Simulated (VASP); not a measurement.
# HgPt (P4/mmm) in VASP: a series of runs, part 2 of 2

VASP 6.6.1. Earlier steps stand in the parts before.

**4. Single point, PBEsol (strain +0.000 along x and y, +0.030 along z)**

The input, INCAR:

```
SYSTEM = HgPt
  ALGO = Fast
  EDIFF = 1E-6
  ENCUT = 520
  GGA = PS
  ISIF = 2
  ISMEAR = 0
  LASPH = .TRUE.
  LCHARG = .FALSE.
  LREAL = .FALSE.
  LWAVE = .FALSE.
  NBANDS = 18
  NELM = 80
  PREC = Accurate
  SIGMA = 0.15
```

The input, KPOINTS:

```
k-points
0
G
  16 16 12
  0 0 0
```

The input, POSCAR:

```
HgPt
1.0
    2.9710000000      0.0000000000      0.0000000000
    0.0000000000      2.9710000000      0.0000000000
    0.0000000000      0.0000000000      3.9397500000
Hg Pt
1 1
Direct
    0.0000000000      0.0000000000      0.0000000000
    0.5000000000      0.5000000000      0.5000000000
```

Potentials or basis: VASP PAW PBE potentials, release 64 (Hg, Pt).

Run with:

```bash
cat potpaw_PBE.64/Hg/POTCAR potpaw_PBE.64/Pt/POTCAR > POTCAR
mpirun -np 1 vasp_std > vasp.out
```

OUTCAR:

```text
SYSTEM = HgPt
   EDIFF = 1E-6
   ENCUT = 520
   GGA = PS
   ISIF = 2
   ISMEAR = 0
   LASPH = .TRUE.
   LREAL = .FALSE.
   NELM = 80
   PREC = Accurate

 ion  position               nearest neighbor table
   1  0.000  0.000  0.000-   2 2.88   2 2.88   2 2.88   2 2.88   2 2.88   2 2.88   2 2.88   2 2.88

   2  0.500  0.500  0.500-   1 2.88   1 2.88   1 2.88   1 2.88   1 2.88   1 2.88   1 2.88   1 2.88

  LATTYP: Found a simple tetragonal cell.
 ALAT       =     2.9710000000
 C/A-ratio  =     1.3260686637

  Lattice vectors:

 A1 = (   2.9710000000,   0.0000000000,   0.0000000000)
 A2 = (   0.0000000000,   2.9710000000,   0.0000000000)
 A3 = (   0.0000000000,   0.0000000000,   3.9397500000)

Analysis of symmetry for initial positions (statically):
=====================================================================
 Subroutine PRICEL returns:
 Original cell was already a primitive cell.

 Routine SETGRP: Setting up the symmetry group for a
 simple tetragonal supercell.

 Subroutine GETGRP returns: Found 16 space group operations
 (whereof 16 operations were pure point group operations)
 out of a pool of 16 trial point group operations.

The static configuration has the point symmetry D_4h.

Analysis of symmetry for dynamics (positions and initial velocities):
=====================================================================
 Subroutine PRICEL returns:
 Original cell was already a primitive cell.

 Routine SETGRP: Setting up the symmetry group for a
 simple tetragonal supercell.

 Subroutine GETGRP returns: Found 16 space group operations
 (whereof 16 operations were pure point group operations)
 out of a pool of 16 trial point group operations.

The dynamic configuration has the point symmetry D_4h.

 Subroutine INISYM returns: Found 16 space group operations
 (whereof 16 operations are pure point group operations),
 and found     1 'primitive' translations

----------------------------------------------------------------------------------------

                                     Primitive cell
[... 112 lines left out ...]
  volume/ion in A,a.u.               =      17.39       117.34
  Fermi-wavevector in a.u.,A,eV,Ry     =   1.405371  2.655767 26.872437  1.975068
  Thomas-Fermi vector in A             =   2.527839
   LORBIT       =      0    0 simple, 1 ext, 2 COOP (PROOUT), +10 PAW based schemes
   GGA     = PS    functional components
   LHFCALC =     F    Hartree Fock is set to
   AEXX    =    0.0000 exact exchange contribution
   IVDW    =     0    specifies the selected vdW correction
   LEPSILON=     F    determine dielectric tensor
   LRPA    =     F    only Hartree local field effects (RPA)
 non-spin polarized calculation
 RMM-DIIS sequential band-by-band and
 Gauss-broadening in eV      SIGMA  =   0.15
  energy-cutoff  :      520.00
  volume of cell :       34.78
 maximum number of plane-waves:       959
 NGX is ok and might be reduce to    24
   NGX = 11   NGY = 11   NGZ = 15

 number of electron      21.9999998 magnetization

 Free energy of the ion-electron system (eV)
  ---------------------------------------------------
  ext. energy  EPLUGINS =         0.00000000
  ---------------------------------------------------
  free energy    TOTEN  =        -7.53742185 eV

  energy without entropy =       -7.53018521  energy(sigma->0) =       -7.53380353

 E-fermi :   6.8755     XC(G=0): -12.7771

 val. band max:        6.8754689105   @ k =   0.2500   0.2500   0.5000
 cond. band min:       6.8843821419   @ k =   0.3750   0.3125   0.3333
 fundamental gap:      0.0089132314
 Fermi energy:         6.8755473435

 k-point     1 :       0.0000    0.0000    0.0000
  band No.  band energies     occupation
      1      -3.5094      2.00000
      2      -1.7303      2.00000
      3      -1.5032      2.00000
      4      -0.0165      2.00000
      5      -0.0165      2.00000
      6       0.6123      2.00000
[... 481 lines left out ...]
      5      -0.0065      2.00000
      6       1.7974      2.00000
[... 10 lines left out ...]
     17      19.5801      0.00000
     18      20.5685      0.00000

 [... further k-points ...]

------------------------ aborting loop because EDIFF is reached ----------------------------------------

  FORCE on cell =-STRESS in cart. coord.  units (eV):
  Direction    XX          YY          ZZ          XY          YZ          ZX
  --------------------------------------------------------------------------------------
  -------------------------------------------------------------------------------------
  Total       -0.2234642     -0.2234642     -0.3634969      0.0000000      0.0000000      0.0000000
  in kB      -10.2954308    -10.2954308    -16.7470099      0.0000000      0.0000000      0.0000000
  external PRESSURE =     -12.4459571 kB  Pullay stress =       0.0000000 kB

 VOLUME and BASIS-vectors are now :
 -----------------------------------------------------------------------------
  energy-cutoff  :      520.00
  volume of cell :       34.78
      direct lattice vectors                 reciprocal lattice vectors
     2.971000000  0.000000000  0.000000000     0.336587008  0.000000000  0.000000000
     0.000000000  2.971000000  0.000000000     0.000000000  0.336587008  0.000000000
     0.000000000  0.000000000  3.939750000     0.000000000  0.000000000  0.253823212

 POSITION                                       TOTAL-FORCE (eV/Angst)
 -----------------------------------------------------------------------------------
      0.00000      0.00000      0.00000         0.000000      0.000000      0.000000
      1.48550      1.48550      1.96988         0.000000      0.000000      0.000000
 -----------------------------------------------------------------------------------
    total drift:                                0.000000      0.000000     -0.000000

  FREE ENERGIE OF THE ION-ELECTRON SYSTEM (eV)
  ---------------------------------------------------
  free  energy   TOTEN  =        -7.5374218502 eV

  energy  without entropy=       -7.5301852065  energy(sigma->0) =       -7.53380353
```

Wall time 47 s (1 thread of Intel Xeon 6975P-C (Granite Rapids), shared host); peak memory 0.31 GiB.

Results:

```
Free energy            : -7.5374 eV
Pressure               : -1.2 GPa
Band gap on the k mesh : zero (bands 11 and 12 overlap by 3.85 eV)
```

Levels at points of the mesh, in eV from the Fermi level:
| k point | band 7 | band 8 | band 9 | band 10 | band 11 | band 12 | band 13 | band 14 | band 15 | band 16 |
| --- | --- | --- | --- | --- | --- | --- | --- | --- | --- | --- |
| (0.00, 0.00, 0.00) | -3.86 | -3.00 | -1.11 | -1.11 | -0.78 | 1.23 | 6.06 | 8.65 | 8.65 | 14.62 |
| (0.50, 0.00, 0.00) | -3.93 | -3.70 | -3.36 | -2.21 | -1.58 | 0.93 | 8.26 | 9.30 | 9.75 | 10.36 |
| (0.50, 0.50, 0.00) | -1.55 | -1.55 | -1.36 | 0.04 | 0.04 | 0.10 | 3.95 | 5.35 | 9.09 | 9.94 |
| (0.00, 0.00, 0.50) | -6.20 | -4.27 | -2.39 | -2.04 | -2.04 | -0.91 | 13.49 | 13.49 | 14.20 | 14.20 |
| (0.50, 0.00, 0.50) | -3.48 | -1.83 | -1.51 | -1.11 | -1.11 | -1.02 | 2.45 | 3.07 | 13.58 | 13.88 |
| (0.50, 0.50, 0.50) | -4.24 | -4.24 | -1.64 | 0.11 | 1.77 | 5.21 | 5.84 | 5.84 | 5.88 | 5.88 |

Caveat: the cell differs from its parent crystal (strain +0.000 along x and y, +0.030 along z); the PAW data sets were made with another functional, which shifts forces and pressure a little; spin-orbit coupling is left out, which moves the levels of the heavy elements.

**5. Summary**

| cell | further INCAR settings | gap on the mesh (eV) | pressure (GPa) |
| --- | --- | --- | --- |
| a = 2.971, b = 2.971, c = 3.882 Å, 2 atoms | ALGO = Fast; EDIFF = 1e-07; NBANDS = 18 | none | 1.4 |
| a = 3.016, b = 3.016, c = 3.768 Å, 2 atoms | ALGO = Fast; EDIFF = 1e-06; NBANDS = 18 | none | 1.6 |
| a = 2.971, b = 2.971, c = 3.940 Å, 2 atoms | ALGO = Fast; EDIFF = 1e-06; NBANDS = 18 | none | -1.2 |

Alike in all rows: task single point; level PBEsol; potentials or basis VASP PAW PBE potentials, release 64 (Hg, Pt); no spin polarisation; k mesh 16 × 16 × 12; cutoff (eV) 520; smearing gaussian 0.15 eV.

Caveats: the PAW data sets were made with another functional, which shifts forces and pressure a little; spin-orbit coupling is left out, which moves the levels of the heavy elements.

Absolute energies hang on the potentials; compare differences alone.
